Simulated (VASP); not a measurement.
# Ca3PbO (P4/mmm) in VASP: single point with r2SCAN

Aim: the single point of Ca3PbO with r2SCAN.

All numbers are computed with VASP 6.6.1; they aren't measurements. Logs are shortened: lines on timing, memory, paths and dates and some standing lists are left out, and cuts for length are marked.

**1. The cell of the first run**

The structure is tetragonal, space group P4/mmm (No. 123). Conventional cell: a = 4.774 Å, b = 4.774 Å, c = 4.920 Å, α = 90.00°, β = 90.00°, γ = 90.00°. Within 3.2 Å of Ca (site symmetry mmm) lie 2 O at 2.39 Å. Ca (site symmetry 4/mmm) has 2 O at 2.46 Å within 3.2 Å. Within 4.4 Å of Pb (site symmetry 4/mmm) lie 12 Ca at 3.38 to 3.43 Å and 8 O at 4.18 Å. Within 3.2 Å of O (site symmetry 4/mmm) lie 6 Ca at 2.39 to 2.46 Å.

**2. Single point, r2SCAN (strain -0.015 along x and y, +0.015 along z)**

Input file POSCAR:

```
Ca3PbO
1.0
    4.7742950000      0.0000000000      0.0000000000
    0.0000000000      4.7742950000      0.0000000000
    0.0000000000      0.0000000000      4.9197050000
Ca Pb O
3 1 1
Direct
    0.0000000000      0.5000000000      0.5000000000
    0.5000000000      0.0000000000      0.5000000000
    0.5000000000      0.5000000000      0.0000000000
    0.0000000000      0.0000000000      0.0000000000
    0.5000000000      0.5000000000      0.5000000000
```

Input file INCAR.step1:

```
PREC = Accurate
ENCUT = 660
ISMEAR = 0
SIGMA = 0.03
LREAL = False
LASPH = True
NELM = 120
NBANDS = 33
GGA = PE
ALGO = Normal
EDIFF = 1E-5
LWAVE = True
LCHARG = False
GGA_COMPAT = False
```

Input file INCAR.step2:

```
PREC = Accurate
ENCUT = 660
EDIFF = 1E-6
ISMEAR = 0
SIGMA = 0.03
LREAL = False
LASPH = True
NELM = 120
ALGO = Normal
ISIF = 2
LWAVE = False
LCHARG = False
METAGGA = R2SCAN
LMIXTAU = True
NBANDS = 33
ISTART = 1
GGA_COMPAT = False
```

Input file KPOINTS:

```
regular mesh
0
Gamma
  8 8 8
```

Potentials or basis: VASP PAW PBE potentials, release 64 (Ca_sv, Pb_d, O).

The run is started by

```bash
> cat potpaw_PBE.64/Ca_sv/POTCAR potpaw_PBE.64/Pb_d/POTCAR potpaw_PBE.64/O/POTCAR > POTCAR
> cp INCAR.step1 INCAR
> mpirun -np 1 vasp_std > vasp.out
> cp INCAR.step2 INCAR
> mpirun -np 1 vasp_std > vasp.out
```

OUTCAR:

```text
PREC = Accurate
   ENCUT = 660
   EDIFF = 1E-6
   ISMEAR = 0
   LREAL = False
   LASPH = True
   NELM = 120
   ISIF = 2
   METAGGA = R2SCAN
   ISTART = 1

 ion  position               nearest neighbor table
   1  0.000  0.500  0.500-   5 2.39   5 2.39   4 3.43   4 3.43   4 3.43   4 3.43
   2  0.500  0.000  0.500-   5 2.39   5 2.39   4 3.43   4 3.43   4 3.43   4 3.43
   3  0.500  0.500  0.000-   5 2.46   5 2.46   4 3.38   4 3.38   4 3.38   4 3.38
   4  0.000  0.000  0.000-   3 3.38   3 3.38   3 3.38   3 3.38   2 3.43   1 3.43   2 3.43   1 3.43
                             2 3.43   1 3.43   2 3.43   1 3.43
   5  0.500  0.500  0.500-   1 2.39   2 2.39   2 2.39   1 2.39   3 2.46   3 2.46

  LATTYP: Found a simple tetragonal cell.
 ALAT       =     4.7742950000
 C/A-ratio  =     1.0304568528

  Lattice vectors:

 A1 = (   4.7742950000,   0.0000000000,   0.0000000000)
 A2 = (   0.0000000000,   4.7742950000,   0.0000000000)
 A3 = (   0.0000000000,   0.0000000000,   4.9197050000)

Analysis of symmetry for initial positions (statically):
=====================================================================
 Subroutine PRICEL returns:
 Original cell was already a primitive cell.

 Routine SETGRP: Setting up the symmetry group for a
 simple tetragonal supercell.

 Subroutine GETGRP returns: Found 16 space group operations
 (whereof 16 operations were pure point group operations)
 out of a pool of 16 trial point group operations.

The static configuration has the point symmetry D_4h.

Analysis of symmetry for dynamics (positions and initial velocities):
=====================================================================
 Subroutine PRICEL returns:
 Original cell was already a primitive cell.

 Routine SETGRP: Setting up the symmetry group for a
 simple tetragonal supercell.

 Subroutine GETGRP returns: Found 16 space group operations
 (whereof 16 operations were pure point group operations)
 out of a pool of 16 trial point group operations.

The dynamic configuration has the point symmetry D_4h.

 Subroutine INISYM returns: Found 16 space group operations
 (whereof 16 operations are pure point group operations),
 and found     1 'primitive' translations

----------------------------------------------------------------------------------------

                                     Primitive cell

  volume of cell :     112.1392

  direct lattice vectors                    reciprocal lattice vectors
     4.774295000  0.000000000  0.000000000     0.209455009  0.000000000  0.000000000
     0.000000000  4.774295000  0.000000000     0.000000000  0.209455009  0.000000000
     0.000000000  0.000000000  4.919705000     0.000000000  0.000000000  0.203264220

  length of vectors
     4.774295000  4.774295000  4.919705000     0.209455009  0.209455009  0.203264220

  position of ions in fractional coordinates (direct lattice)
     0.000000000  0.500000000  0.500000000
     0.500000000  0.000000000  0.500000000
     0.500000000  0.500000000  0.000000000
     0.000000000  0.000000000  0.000000000
     0.500000000  0.500000000  0.500000000

  ion indices of the primitive-cell ions
   primitive index   ion index
                 1           1
                 2           2
                 3           3
                 4           4
                 5           5

----------------------------------------------------------------------------------------

 KPOINTS: regular mesh

Automatic generation of k-mesh.
 Grid dimensions read from file:
 generate k-points for:    8    8    8

 Generating k-lattice:

  Cartesian coordinates                     Fractional coordinates (reciprocal lattice)
     0.026181876  0.000000000  0.000000000     0.125000000  0.000000000  0.000000000
     0.000000000  0.026181876  0.000000000     0.000000000  0.125000000  0.000000000
     0.000000000  0.000000000  0.025408028     0.000000000  0.000000000  0.125000000

  Length of vectors
     0.026181876  0.026181876  0.025408028

  Shift w.r.t. Gamma in fractional coordinates (k-lattice)
     0.000000000  0.000000000  0.000000000

 Subroutine IBZKPT returns following result:
 ===========================================

 Found     75 irreducible k-points:

 Following reciprocal coordinates:
            Coordinates               Weight
  0.000000  0.000000  0.000000      1.000000
  0.125000  0.000000  0.000000      4.000000
  0.250000  0.000000  0.000000      4.000000
  0.375000  0.000000  0.000000      4.000000
  0.500000  0.000000  0.000000      2.000000
  0.125000  0.125000  0.000000      4.000000
[... 16 lines left out ...]
  0.375000  0.125000  0.125000     16.000000
  0.500000  0.125000  0.125000      8.000000
 [... further k-points ...]
   k-points           NKPTS =     75   k-points in BZ     NKDIM =     75   number of bands    NBANDS=     33
   number of dos      NEDOS =    301   number of ions     NIONS =      5
   total plane-waves  NPLWV =  67200
   dimension x,y,z NGX =    40 NGY =   40 NGZ =   42
   dimension x,y,z NGXF=    80 NGYF=   80 NGZF=   84
   ions per type =               3   1   1
   NGX,Y,Z   is equivalent  to a cutoff of  13.93, 13.93, 14.19 a.u.
   NGXF,Y,Z  is equivalent  to a cutoff of  27.86, 27.86, 28.39 a.u.
 SYSTEM =  unknown system
   PREC   = accura    normal or accurate (medium, high low for compatibility)
   ISTART =      1    job   : 0-new  1-cont  2-samecut
   ICHARG =      0    charge: 1-file 2-atom 10-const
   ISPIN  =      1    spin polarized calculation?
   LNONCOLLINEAR =      F non collinear calculations
   LSORBIT =      F    spin-orbit coupling
   LASPH  =      T    aspherical Exc in radial PAW
   ENCUT  =  660.0 eV  48.51 Ry    6.96 a.u.  10.00 10.00 10.31*2*pi/ulx,y,z
   NELM   =    120;   NELMIN=  2; NELMDL=  0     # of ELM steps
   EDIFF  = 0.1E-05   stopping-criterion for ELM
   LREAL  =      F    real-space projection
   EDIFFG = 0.1E-04   stopping-criterion for IOM
   NSW    =      0    number of steps for IOM
   IBRION =     -1    ionic relax: 0-MD 1-quasi-New 2-CG
   NFREE  =      0    steps in history (QN), initial steepest desc. (CG)
   ISIF   =      2    stress and relaxation
   ISYM   =      2    0-nonsym 1-usesym 2-fastsym
   POTIM  = 0.5000    time-step for ionic-motion
   TEBEG  =    0.0;   TEEND  =   0.0 temperature during run
   PSTRESS=    0.0 pullay stress
   NELECT =      50.0000    total number of electrons
   NUPDOWN=      -1.0000    fix difference up-down
   EMIN   =  10.00;   EMAX   =-10.00  energy-range for DOS
   EFERMI =   0.00;   METHOD = LEGACY
   ISMEAR =     0;   SIGMA  =   0.03  broadening in eV -4-tet -1-fermi 0-gaus
   EFERMI_NEDOS =   21; number of points for ismear=-14 and -15
   IALGO  =     38    algorithm
   IMIX   =      4    mixing-type and parameters
     AMIX     =   0.40;   BMIX     =  1.00
     AMIX_MAG =   1.60;   BMIX_MAG =  1.00
  volume/ion in A,a.u.               =      22.43       151.35
  Fermi-wavevector in a.u.,A,eV,Ry     =   1.250678  2.363439 21.282184  1.564196
  Thomas-Fermi vector in A             =   2.384661
   LORBIT       =      0    0 simple, 1 ext, 2 COOP (PROOUT), +10 PAW based schemes
   METAGGA = R2SCAN    functional components
   LHFCALC =     F    Hartree Fock is set to
   AEXX    =    0.0000 exact exchange contribution
   IVDW    =     0    specifies the selected vdW correction
   LEPSILON=     F    determine dielectric tensor
   LRPA    =     F    only Hartree local field effects (RPA)
 non-spin polarized calculation
 Gauss-broadening in eV      SIGMA  =   0.03
  energy-cutoff  :      660.00
  volume of cell :      112.14
 maximum number of plane-waves:      4356
   NGX = 21   NGY = 21   NGZ = 21

 number of electron      50.0000002 magnetization

 Free energy of the ion-electron system (eV)
  ---------------------------------------------------
  ext. energy  EPLUGINS =         0.00000000
  ---------------------------------------------------
  free energy    TOTEN  =       -92.15294140 eV

  energy without entropy =      -92.15285150  energy(sigma->0) =      -92.15289645

 E-fermi :   5.4992     XC(G=0): -10.3649

 val. band max:        5.4916279553   @ k =   0.0000   0.0000   0.0000
 cond. band min:       5.6312910989   @ k =   0.1250   0.0000   0.0000
 fundamental gap:      0.1396631435
 Fermi energy:         5.4992319368

 k-point     1 :       0.0000    0.0000    0.0000
  band No.  band energies     occupation
      1     -37.8844      2.00000
      2     -37.8088      2.00000
      3     -37.7873      2.00000
      4     -18.2260      2.00000
      5     -18.2172      2.00000
      6     -18.2172      2.00000
[... 25 lines left out ...]
     32       9.2094      0.00000
     33       9.2894      0.00000

 k-point     2 :       0.1250    0.0000    0.0000
  band No.  band energies     occupation
      1     -37.8816      2.00000
      2     -37.8092      2.00000
      3     -37.7896      2.00000
      4     -18.2208      2.00000
      5     -18.2179      2.00000
      6     -18.2079      2.00000
[... 25 lines left out ...]
     32       9.1683      0.00000
     33       9.3391      0.00000

 k-point     3 :       0.2500    0.0000    0.0000
  band No.  band energies     occupation
      1     -37.8740      2.00000
      2     -37.8106      2.00000
      3     -37.7951      2.00000
      4     -18.2304      2.00000
      5     -18.1962      2.00000
      6     -18.1826      2.00000
[... 25 lines left out ...]
     32       8.8689      0.00000
     33       9.5534      0.00000

 k-point     4 :       0.3750    0.0000    0.0000
  band No.  band energies     occupation
      1     -37.8644      2.00000
      2     -37.8148      2.00000
      3     -37.8000      2.00000
      4     -18.2422      2.00000
      5     -18.1697      2.00000
      6     -18.1504      2.00000
[... 673 lines left out ...]
     32       9.3427      0.00000
     33       9.4062      0.00000

 k-point    23 :       0.3750    0.1250    0.1250
  band No.  band energies     occupation
      1     -37.8604      2.00000
      2     -37.8155      2.00000
      3     -37.8030      2.00000
      4     -18.3847      2.00000
      5     -18.1294      2.00000
      6     -18.0984      2.00000
[... 25 lines left out ...]
     32       9.1587      0.00000
     33       9.3390      0.00000

 k-point    24 :       0.5000    0.1250    0.1250
  band No.  band energies     occupation
      1     -37.8557      2.00000
      2     -37.8181      2.00000
      3     -37.8048      2.00000
      4     -18.4049      2.00000
      5     -18.1114      2.00000
      6     -18.1068      2.00000
[... 25 lines left out ...]
     32       8.9521      0.00000
     33       9.0921      0.00000

 [... further k-points ...]
[... 5 lines left out ...]
  --------------------------------------------------------------------------------------
  -------------------------------------------------------------------------------------
  Total        1.3127535      1.3127535     -0.6226500      0.0000000      0.0000000     -0.0000000
  in kB       18.7558268     18.7558268     -8.8960457      0.0000000      0.0000000     -0.0000000
  external PRESSURE =       9.5385360 kB  Pullay stress =       0.0000000 kB

 VOLUME and BASIS-vectors are now :
 -----------------------------------------------------------------------------
  energy-cutoff  :      660.00
  volume of cell :      112.14
      direct lattice vectors                 reciprocal lattice vectors
     4.774295000  0.000000000  0.000000000     0.209455009  0.000000000  0.000000000
     0.000000000  4.774295000  0.000000000     0.000000000  0.209455009  0.000000000
     0.000000000  0.000000000  4.919705000     0.000000000  0.000000000  0.203264220

 POSITION                                       TOTAL-FORCE (eV/Angst)
 -----------------------------------------------------------------------------------
      0.00000      2.38715      2.45985         0.000000      0.000000      0.000000
      2.38715      0.00000      2.45985         0.000000      0.000000      0.000000
      2.38715      2.38715      0.00000         0.000000      0.000000      0.000000
      0.00000      0.00000      0.00000         0.000000      0.000000      0.000000
      2.38715      2.38715      2.45985         0.000000      0.000000      0.000000
 -----------------------------------------------------------------------------------
    total drift:                               -0.000000      0.000000     -0.000000

  FREE ENERGIE OF THE ION-ELECTRON SYSTEM (eV)
  ---------------------------------------------------
  free  energy   TOTEN  =       -92.1529414002 eV

  energy  without entropy=      -92.1528515044  energy(sigma->0) =      -92.15289645
```

Run time: 26 min. Hardware: 1 thread of Intel Xeon 8259CL, shared host; peak memory 0.54 GiB.

What came out:

- Free energy: -92.1529 eV
- Pressure: 1.0 GPa
- Band gap on the k mesh: zero (filled and empty bands touch)

Caveat: the cell differs from its parent crystal (strain -0.015 along x and y, +0.015 along z); semilocal functionals underestimate gaps, and a narrow one can read as zero; the PAW data sets were made with another functional, which shifts forces and pressure a little; spin-orbit coupling is left out, which moves the levels of the heavy elements.

The gap in the log of VASP goes by the Fermi energy; the results here count the filled bands.